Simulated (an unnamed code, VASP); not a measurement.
# Ge (Germanium): VASP beside the unnamed code, part 3 of 4

Wanted: the spread between two codes on one cell, functional and k mesh. Of the first pair: The structure shown is the start of the unnamed-code relaxation below; VASP solves that cell, so the two are compared at the walk's first step.

VASP 6.6.1 and the unnamed code.

So far: The starting structure; the unnamed code: relaxation, r2SCAN; VASP: single point, r2SCAN, start cell, pair 1.

## 3. VASP: single point, r2SCAN, start cell, pair 1 (continued)

Level of this step: r2SCAN; plane waves and PAW (Ge_d) (VASP).

Numbers of over 12 decimals in the logs are rounded to 6 here.

OUTCAR, selected parts (step 3):

```text
ion  position               nearest neighbor table
   1  0.502  0.502  0.498-   2 2.46   2 2.46   2 2.50   2 2.50
   2  0.748  0.748  0.752-   1 2.46   1 2.46   1 2.50   1 2.50

  LATTYP: Found a body centered orthorhombic cell.
 ALAT       =     4.0107266335
 B/A-ratio  =     1.0403333977
 C/A-ratio  =     1.3999567942

 Subroutine GETGRP returns: Found  4 space group operations
 (whereof  2 operations were pure point group operations)

The static configuration has the point symmetry C_1h.
 The point group associated with its full space group is C_2h.

   k-points           NKPTS =   1728   k-points in BZ     NKDIM =   1728   number of bands    NBANDS=     20

   dimension x,y,z NGX =    28 NGY =   28 NGZ =   30
   dimension x,y,z NGXF=    56 NGYF=   56 NGZF=   60

   ENCUT  =  450.0 eV  33.07 Ry    5.75 a.u.   6.97  6.97  7.22*2*pi/ulx,y,z

   NELECT =      28.0000    total number of electrons

 k-points in reciprocal lattice and weights: Points of the shifted mesh
   0.04166667  0.04166667  0.04166667       0.001
   0.04166667  0.04166667  0.12500000       0.001
   0.04166667  0.04166667  0.20833333       0.001
   0.04166667  0.04166667  0.29166667       0.001
   0.04166667  0.04166667  0.37500000       0.001
   0.04166667  0.04166667  0.45833333       0.001
   0.04166667  0.04166667  0.54166667       0.001
   0.04166667  0.04166667  0.62500000       0.001
   0.04166667  0.04166667  0.70833333       0.001
[...]
0.95833333  0.95833333  0.87500000       0.001
   0.95833333  0.95833333  0.95833333       0.001

 average (electrostatic) potential at core
       1 -79.7714       2 -79.7714

 E-fermi :   4.6138

 k-point     1 :       0.0417    0.0417    0.0417
  band No.  band energies     occupation
    ...
     10     -20.7435      2.00000
     11      -8.5531      2.00000
     12       3.5993      2.00000
     13       4.4340      2.00000
     14       4.4479      2.00000
     15       5.0772      0.00000
     16       7.1038      0.00000
     17       7.1343      0.00000
     18       7.4788      0.00000
     19      11.5285      0.00000
    ...

 k-point     2 :       0.0417    0.0417    0.1250
  band No.  band energies     occupation
    ...
     10     -20.7346      2.00000
     11      -8.4460      2.00000
     12       2.3780      2.00000
     13       3.9930      2.00000
     14       4.3429      2.00000
     15       5.8670      0.00000
     16       7.4788      0.00000
     17       7.5948      0.00000
     18       7.6341      0.00000
     19      11.9866      0.00000
    ...

 k-point     3 :       0.0417    0.0417    0.2083
  band No.  band energies     occupation
    ...
     10     -20.7276      2.00000
     11      -8.1773      2.00000
     12       0.8341      2.00000
     13       3.5480      2.00000
     14       4.0141      2.00000
     15       5.9068      0.00000
     16       7.9812      0.00000
     17       8.0371      0.00000
     18       8.9285      0.00000
     19      12.7507      0.00000
    ...

  Total       -0.8143423     -0.8143423     -0.1719409     -0.7564110      0.0000945      0.0000945
  in kB      -27.7709811    -27.7709811     -5.8635863    -25.7953857      0.0032231      0.0032229
  external PRESSURE =     -20.4685162 kB  Pullay stress =       0.0000000 kB

  energy-cutoff  :      450.00
  volume of cell :       46.98
      direct lattice vectors                 reciprocal lattice vectors
     0.057193000  2.893205000  2.807422000    -0.176303908  0.176303908  0.178099338
     2.893205000  0.057193000  2.807422000     0.176303908 -0.176303908  0.178099338
     2.950398000  2.950398000  0.000000000     0.169468662  0.169468662 -0.178099338

 POSITION                                       TOTAL-FORCE (eV/Angst)
 -----------------------------------------------------------------------------------
      2.95027      2.95027      2.81740         0.002151      0.002151      0.069664
      4.42573      4.42573      4.20115        -0.002151     -0.002151     -0.069664
 -----------------------------------------------------------------------------------
    total drift:                               -0.000000     -0.000000     -0.000000

  FREE ENERGIE OF THE ION-ELECTRON SYSTEM (eV)
  ---------------------------------------------------
  free  energy   TOTEN  =       -27.7134126355 eV

  energy  without entropy=      -27.7134126355  energy(sigma->0) =      -27.71341264

 total charge
# of ion       s       p       d       tot
------------------------------------------
    1        1.108   1.252  10.017  12.377
    2        1.108   1.252  10.017  12.377
--------------------------------------------------
tot          2.216   2.503  20.034  24.753

[... 3 further parts left out ...]
```

The run ends at a pressure of -2.05 GPa, with forces up to 0.070 eV/Å.

## 4. Comparison

Known differences besides the potentials themselves: VASP keeps PBE cores, the unnamed code makes them for the functional; the cutoff is 500 eV in the unnamed code and 450 eV in VASP. Total energies have different zeros and are not compared.

Forces (eV/Å; atoms numbered as in POSCAR):

| atom | unnamed code x, y, z | VASP x, y, z |
| --- | --- | --- |
| Ge1 | 0.000, 0.000, 0.066 | 0.002, 0.002, 0.070 |
| Ge2 | 0.000, 0.000, -0.066 | -0.002, -0.002, -0.070 |

The forces differ by 3.1 meV/Å r.m.s., which is 7.8 % of the r.m.s. force of 0.040 eV/Å (both taken over all components).

## 5. The unnamed code: relaxation, r2SCAN

This run makes the geometry at which the two programs are then compared. The cell compared in this pair holds 46.81 Å³, against 46.98 Å³ for the pair before.

The structure compared here is the end of the unnamed-code relaxation.

This is the run of step 2 again, met here at its other cell.

Run times and hardware (r2SCAN, Ge, 2 atoms, k-mesh 12×12×12), on shared hosts:

| program | run | cutoff | hardware | wall time |
| --- | --- | --- | --- | --- |
| VASP | SCF | 550 eV | 2 MPI ranks of Intel Xeon Platinum 8375C at 2.90GHz (Ice Lake) | not given |
| VASP | SCF | 450 eV | 2 MPI ranks of Intel Xeon Platinum 8375C at 2.90GHz (Ice Lake) | not given |
| unnamed code | cell relaxation | 500 eV | 4 threads of Arm Neoverse V1 | 66 s |

(Continued in part 4 of 4.)

[Lines on the potential files, build, host, timing and source positions are cut from VASP's logs without a mark.]

[Logs are printed without paths, hosts, clocks, repeated set-up lines and the standing remarks that a program may print on its own settings, such as how far it seeks lower states.]

[Hosts, paths, dates, database ids (printed as entryN), source tags and the programs' standing remarks are cut or masked in the printed files.]

[VASP runs that did not converge can be left out without a line of their own.]
